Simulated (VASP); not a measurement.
# K2NaBiF6 (I4mm) in VASP: single point with PBEsol

Aim: the single point of K2NaBiF6 with PBEsol.

Program: VASP 6.6.1. These are calculated values, not measurements. Logs are shortened: lines on timing, memory, paths and dates and some standing lists are left out, and cuts for length are marked.

**1. The cell of the first run**

The structure is tetragonal, space group I4mm (No. 107). The conventional cell has a = 6.318 Å, b = 6.318 Å, c = 9.111 Å, α = 90.00°, β = 90.00°, γ = 90.00°. Within 3.7 Å of K (site symmetry 2mm) lie 12 F at 2.78 to 3.66 Å and 2 Bi at 3.68 Å and 2 Na at 3.69 Å. Na (site symmetry 4mm) has 6 F at 2.25 to 2.31 Å within 3.0 Å. Bi (site symmetry 4mm) has 6 F at 2.24 to 2.25 Å within 3.0 Å. F (site symmetry m) has 1 Bi at 2.24 Å and 1 Na at 2.25 Å and 2 K at 2.78 Å and 6 F at 3.00 to 3.17 Å within 3.2 Å. F (site symmetry 4mm) has 1 Bi at 2.25 Å and 1 Na at 2.31 Å and 4 F at 3.04 Å and 4 K at 3.18 Å within 3.2 Å. Within 3.0 Å of F (site symmetry 4mm) lie 1 Bi at 2.25 Å and 1 Na at 2.29 Å and 4 F at 3.00 Å.

**2. Single point, PBEsol (atoms displaced along a vibrational mode, then relaxed in part)**

INCAR reads:

```
PREC = Accurate
ENCUT = 520
EDIFF = 1E-6
ISMEAR = 0
SIGMA = 0.05
LREAL = F
LASPH = T
NELM = 80
ALGO = Normal
ISIF = 2
LWAVE = F
LCHARG = F
GGA = PS
NBANDS = 52
```

KPOINTS reads:

```
regular mesh
0
Gamma
  6 6 6
```

POSCAR reads:

```
K2NaBiF6
1.0
    0.0000000000      4.5553595709      4.4673035316
    4.4673035316      0.0000000000      4.4673035316
    4.4673035316      4.5553595709      0.0000000000
K Na Bi F
2 1 1 6
Direct
    0.7913413478      0.7086586522      0.7913413478
    0.2913413478      0.2086586522      0.2913413478
    0.5006092867      0.4993907133      0.5006092867
   -0.0006637923      0.0006637923     -0.0006637923
    0.7229525506      0.2770474494      0.2218971517
    0.2218971517      0.2770474494      0.7229525506
    0.2218971517      0.7781028483      0.7229525506
    0.2468059068      0.7531940932      0.2468059068
    0.7524182006      0.2475817994      0.7524182006
    0.7229525506      0.7781028483      0.2218971517
```

Potentials or basis: VASP PAW PBE potentials, release 64 (K_sv, Na_pv, Bi_d, F).

The run is started by

```console
cat potpaw_PBE.64/K_sv/POTCAR potpaw_PBE.64/Na_pv/POTCAR potpaw_PBE.64/Bi_d/POTCAR potpaw_PBE.64/F/POTCAR > POTCAR
mpirun -np 1 vasp_std > vasp.out
```

OUTCAR:

```text
PREC = Accurate
   ENCUT = 520
   EDIFF = 1E-6
   ISMEAR = 0
   LREAL = F
   LASPH = T
   NELM = 80
   ISIF = 2
   GGA = PS

 ion  position               nearest neighbor table
   1  0.791  0.709  0.791-   6 2.78  10 2.78   7 2.78   5 2.78   4 3.68   4 3.68
   2  0.291  0.209  0.291-   6 2.78  10 2.78   7 2.78   5 2.78   4 3.68   4 3.68
   3  0.501  0.499  0.501-   5 2.25   6 2.25   7 2.25  10 2.25   9 2.29   8 2.31
   4  0.999  0.001  0.999-   5 2.24   6 2.24   7 2.24  10 2.24   9 2.25   8 2.25   1 3.68   1 3.68
                             2 3.68   2 3.68
   5  0.723  0.277  0.222-   4 2.24   3 2.25   1 2.78   2 2.78
   6  0.222  0.277  0.723-   4 2.24   3 2.25   1 2.78   2 2.78
   7  0.222  0.778  0.723-   4 2.24   3 2.25   1 2.78   2 2.78
   8  0.247  0.753  0.247-   4 2.25   3 2.31
   9  0.752  0.248  0.752-   4 2.25   3 2.29
  10  0.723  0.778  0.222-   4 2.24   3 2.25   1 2.78   2 2.78

  LATTYP: Found a body centered tetragonal cell.
 ALAT       =     6.3177212416
 C/A-ratio  =     1.4420894486

  Lattice vectors:

 A1 = (   0.0000000000,  -4.5553595709,   4.4673035316)
 A2 = (   0.0000000000,  -4.5553595709,  -4.4673035316)
 A3 = (   4.4673035316,   4.5553595709,   0.0000000000)

Analysis of symmetry for initial positions (statically):
=====================================================================
 Subroutine PRICEL returns:
 Original cell was already a primitive cell.

 Routine SETGRP: Setting up the symmetry group for a
 body centered tetragonal supercell.

 Subroutine GETGRP returns: Found  8 space group operations
 (whereof  8 operations were pure point group operations)
 out of a pool of 16 trial point group operations.

The static configuration has the point symmetry C_4v.

Analysis of symmetry for dynamics (positions and initial velocities):
=====================================================================
 Subroutine PRICEL returns:
 Original cell was already a primitive cell.

 Routine SETGRP: Setting up the symmetry group for a
 body centered tetragonal supercell.

 Subroutine GETGRP returns: Found  8 space group operations
 (whereof  8 operations were pure point group operations)
 out of a pool of 16 trial point group operations.

The dynamic configuration has the point symmetry C_4v.

 Subroutine INISYM returns: Found  8 space group operations
 (whereof  8 operations are pure point group operations),
 and found     1 'primitive' translations

----------------------------------------------------------------------------------------

                                     Primitive cell

  volume of cell :     181.8208

  direct lattice vectors                    reciprocal lattice vectors
     0.000000000  4.555359571  4.467303532    -0.111924340  0.109760820  0.111924340
     4.467303532  0.000000000  4.467303532     0.111924340 -0.109760820  0.111924340
     4.467303532  4.555359571  0.000000000     0.111924340  0.109760820 -0.111924340

  length of vectors
     6.380290092  6.317721242  6.380290092     0.192617635  0.192617635  0.192617635

  position of ions in fractional coordinates (direct lattice)
     0.791341348  0.708658652  0.791341348
     0.291341348  0.208658652  0.291341348
     0.500609287  0.499390713  0.500609287
     0.999336208  0.000663792  0.999336208
     0.722952551  0.277047449  0.221897152
     0.221897152  0.277047449  0.722952551
     0.221897152  0.778102848  0.722952551
     0.246805907  0.753194093  0.246805907
     0.752418201  0.247581799  0.752418201
     0.722952551  0.778102848  0.221897152

  ion indices of the primitive-cell ions
   primitive index   ion index
                 1           1
                 2           2
                 3           3
                 4           4
                 5           5
                 6           6
                 7           7
                 8           8
                 9           9
                10          10

----------------------------------------------------------------------------------------

 KPOINTS: regular mesh

Automatic generation of k-mesh.
 Grid dimensions read from file:
 generate k-points for:    6    6    6

 Generating k-lattice:

  Cartesian coordinates                     Fractional coordinates (reciprocal lattice)
    -0.018654057  0.018293470  0.018654057     0.166666667  0.000000000  0.000000000
     0.018654057 -0.018293470  0.018654057    -0.000000000  0.166666667 -0.000000000
     0.018654057  0.018293470 -0.018654057     0.000000000  0.000000000  0.166666667

  Length of vectors
     0.032102939  0.032102939  0.032102939

  Shift w.r.t. Gamma in fractional coordinates (k-lattice)
     0.000000000  0.000000000  0.000000000

 Subroutine IBZKPT returns following result:
 ===========================================

 Found     30 irreducible k-points:

 Following reciprocal coordinates:
            Coordinates               Weight
  0.000000  0.000000  0.000000      1.000000
  0.166667  0.000000 -0.000000      8.000000
  0.333333  0.000000 -0.000000      8.000000
  0.500000  0.000000 -0.000000      4.000000
  0.166667  0.166667  0.000000      4.000000
  0.333333  0.166667 -0.000000     16.000000
[... 16 lines left out ...]
  0.333333 -0.333333  0.166667     16.000000
  0.500000 -0.333333  0.166667      4.000000
 [... further k-points ...]
   k-points           NKPTS =     30   k-points in BZ     NKDIM =     30   number of bands    NBANDS=     52
   number of dos      NEDOS =    301   number of ions     NIONS =     10
   total plane-waves  NPLWV = 110592
   dimension x,y,z NGX =    48 NGY =   48 NGZ =   48
   dimension x,y,z NGXF=    96 NGYF=   96 NGZF=   96
   ions per type =               2   1   1   6
   NGX,Y,Z   is equivalent  to a cutoff of  12.51, 12.63, 12.51 a.u.
   NGXF,Y,Z  is equivalent  to a cutoff of  25.01, 25.26, 25.01 a.u.
 SYSTEM =  unknown system
   PREC   = accura    normal or accurate (medium, high low for compatibility)
   ISTART =      0    job   : 0-new  1-cont  2-samecut
   ICHARG =      2    charge: 1-file 2-atom 10-const
   ISPIN  =      1    spin polarized calculation?
   LNONCOLLINEAR =      F non collinear calculations
   LSORBIT =      F    spin-orbit coupling
   LASPH  =      T    aspherical Exc in radial PAW
   ENCUT  =  520.0 eV  38.22 Ry    6.18 a.u.  11.86 11.75 11.86*2*pi/ulx,y,z
   NELM   =     80;   NELMIN=  2; NELMDL= -5     # of ELM steps
   EDIFF  = 0.1E-05   stopping-criterion for ELM
   LREAL  =      F    real-space projection
   EDIFFG = 0.1E-04   stopping-criterion for IOM
   NSW    =      0    number of steps for IOM
   IBRION =     -1    ionic relax: 0-MD 1-quasi-New 2-CG
   NFREE  =      0    steps in history (QN), initial steepest desc. (CG)
   ISIF   =      2    stress and relaxation
   ISYM   =      2    0-nonsym 1-usesym 2-fastsym
   POTIM  = 0.5000    time-step for ionic-motion
   TEBEG  =    0.0;   TEEND  =   0.0 temperature during run
   PSTRESS=    0.0 pullay stress
   NELECT =      82.0000    total number of electrons
   NUPDOWN=      -1.0000    fix difference up-down
   EMIN   =  10.00;   EMAX   =-10.00  energy-range for DOS
   EFERMI =   0.00;   METHOD = LEGACY
   ISMEAR =     0;   SIGMA  =   0.05  broadening in eV -4-tet -1-fermi 0-gaus
   EFERMI_NEDOS =   21; number of points for ismear=-14 and -15
   IALGO  =     38    algorithm
   IMIX   =      4    mixing-type and parameters
     AMIX     =   0.40;   BMIX     =  1.00
     AMIX_MAG =   1.60;   BMIX_MAG =  1.00
  volume/ion in A,a.u.               =      18.18       122.70
  Fermi-wavevector in a.u.,A,eV,Ry     =   1.255447  2.372450 21.444771  1.576146
  Thomas-Fermi vector in A             =   2.389203
   LORBIT       =      0    0 simple, 1 ext, 2 COOP (PROOUT), +10 PAW based schemes
   GGA     = PS    functional components
   LHFCALC =     F    Hartree Fock is set to
   AEXX    =    0.0000 exact exchange contribution
   IVDW    =     0    specifies the selected vdW correction
   LEPSILON=     F    determine dielectric tensor
   LRPA    =     F    only Hartree local field effects (RPA)
 non-spin polarized calculation
 Gauss-broadening in eV      SIGMA  =   0.05
  energy-cutoff  :      520.00
  volume of cell :      181.82
 maximum number of plane-waves:      4941
   NGX = 23   NGY = 23   NGZ = 23

 number of electron      81.9999990 magnetization

 Free energy of the ion-electron system (eV)
  ---------------------------------------------------
  ext. energy  EPLUGINS =         0.00000000
  ---------------------------------------------------
  free energy    TOTEN  =       -45.83358843 eV

  energy without entropy =      -45.83358843  energy(sigma->0) =      -45.83358843

 E-fermi :  -0.2498     XC(G=0):  -8.5600

 val. band max:       -0.5023698131   @ k =   0.5000  -0.1667   0.3333
 cond. band min:       4.2462469497   @ k =   0.5000   0.0000  -0.0000
 fundamental gap:      4.7486167628
 Fermi energy:        -0.2497853079

 k-point     1 :       0.0000    0.0000    0.0000
  band No.  band energies     occupation
      1     -28.3513      2.00000
      2     -28.3385      2.00000
      3     -22.5268      2.00000
      4     -22.4360      2.00000
      5     -21.8119      2.00000
      6     -21.8119      2.00000
[... 44 lines left out ...]
     51       9.0685      0.00000
     52       9.3421      0.00000

 k-point     2 :       0.1667    0.0000   -0.0000
  band No.  band energies     occupation
      1     -28.3503      2.00000
      2     -28.3393      2.00000
      3     -22.5355      2.00000
      4     -22.4427      2.00000
      5     -21.8082      2.00000
      6     -21.8025      2.00000
[... 44 lines left out ...]
     51       9.0755      0.00000
     52       9.2946      0.00000

 k-point     3 :       0.3333    0.0000   -0.0000
  band No.  band energies     occupation
      1     -28.3478      2.00000
      2     -28.3414      2.00000
      3     -22.5519      2.00000
      4     -22.4558      2.00000
      5     -21.8014      2.00000
      6     -21.7869      2.00000
[... 44 lines left out ...]
     51       8.9406      0.00000
     52       9.2354      0.00000
[... 1046 lines left out ...]
 k-point    23 :       0.3333   -0.3333    0.1667
  band No.  band energies     occupation
      1     -28.3454      2.00000
      2     -28.3434      2.00000
      3     -22.5526      2.00000
      4     -22.4587      2.00000
      5     -21.8076      2.00000
      6     -21.7867      2.00000
[... 44 lines left out ...]
     51       9.1219      0.00000
     52       9.2646      0.00000

 k-point    24 :       0.5000   -0.3333    0.1667
  band No.  band energies     occupation
      1     -28.3444      2.00000
      2     -28.3443      2.00000
      3     -22.5546      2.00000
      4     -22.4497      2.00000
      5     -21.8097      2.00000
      6     -21.7931      2.00000
[... 44 lines left out ...]
     51       9.2084      0.00000
     52       9.2225      0.00000

 [... further k-points ...]

------------------------ aborting loop because EDIFF is reached ----------------------------------------

  FORCE on cell =-STRESS in cart. coord.  units (eV):
  Direction    XX          YY          ZZ          XY          YZ          ZX
  --------------------------------------------------------------------------------------
  -------------------------------------------------------------------------------------
  Total       -0.0718528     -0.0188618     -0.0718528      0.0000000      0.0000000      0.0000000
  in kB       -0.6331556     -0.1662072     -0.6331556      0.0000000      0.0000000      0.0000000
  external PRESSURE =      -0.4775061 kB  Pullay stress =       0.0000000 kB

 VOLUME and BASIS-vectors are now :
 -----------------------------------------------------------------------------
  energy-cutoff  :      520.00
  volume of cell :      181.82
      direct lattice vectors                 reciprocal lattice vectors
     0.000000000  4.555359571  4.467303532    -0.111924340  0.109760820  0.111924340
     4.467303532  0.000000000  4.467303532     0.111924340 -0.109760820  0.111924340
     4.467303532  4.555359571  0.000000000     0.111924340  0.109760820 -0.111924340

 POSITION                                       TOTAL-FORCE (eV/Angst)
 -----------------------------------------------------------------------------------
      6.70096      7.20969      6.70096        -0.000000     -0.013709      0.000000
      2.23365      2.65433      2.23365        -0.000000     -0.013709      0.000000
      4.46730      4.56091      4.46730        -0.000000     -0.001426      0.000000
      4.46730      9.10467      4.46730        -0.000000      0.024973      0.000000
      2.22894      4.30413      4.46730         0.023761      0.002663      0.000000
      4.46730      4.30413      2.22894        -0.000000      0.002663      0.023761
      6.70567      4.30413      4.46730        -0.023761      0.002663      0.000000
      4.46730      2.24858      4.46730        -0.000000      0.027274      0.000000
      4.46730      6.85507      4.46730        -0.000000     -0.034058      0.000000
      4.46730      4.30413      6.70567        -0.000000      0.002663     -0.023761
 -----------------------------------------------------------------------------------
    total drift:                               -0.000001     -0.001737     -0.000001

  FREE ENERGIE OF THE ION-ELECTRON SYSTEM (eV)
  ---------------------------------------------------
  free  energy   TOTEN  =       -45.8335884319 eV

  energy  without entropy=      -45.8335884319  energy(sigma->0) =      -45.83358843
```

It took 12 min on 1 thread of Intel Xeon 8259CL, shared host; peak memory 0.48 GiB.

What came out:

* Free energy: -45.8336 eV
* Pressure: 0.0 GPa
* Largest force: 0.034 eV/Å
* Band gap on the k mesh: 4.75 eV (least direct gap 4.86 eV)

Forces in eV/Å, atoms in the order of the input:
```
K    0.000 -0.014  0.000
K    0.000 -0.014  0.000
Na   0.000 -0.001  0.000
Bi   0.000  0.025  0.000
F    0.024  0.003  0.000
F    0.000  0.003  0.024
F   -0.024  0.003  0.000
F    0.000  0.027  0.000
F    0.000 -0.034  0.000
F    0.000  0.003 -0.024
```

Caveat: the cell differs from its parent crystal (atoms displaced along a vibrational mode, then relaxed in part); the PAW data sets were made with another functional, which shifts forces and pressure a little; spin-orbit coupling is left out, which moves the levels of the heavy elements. A k mesh can miss the band edges.
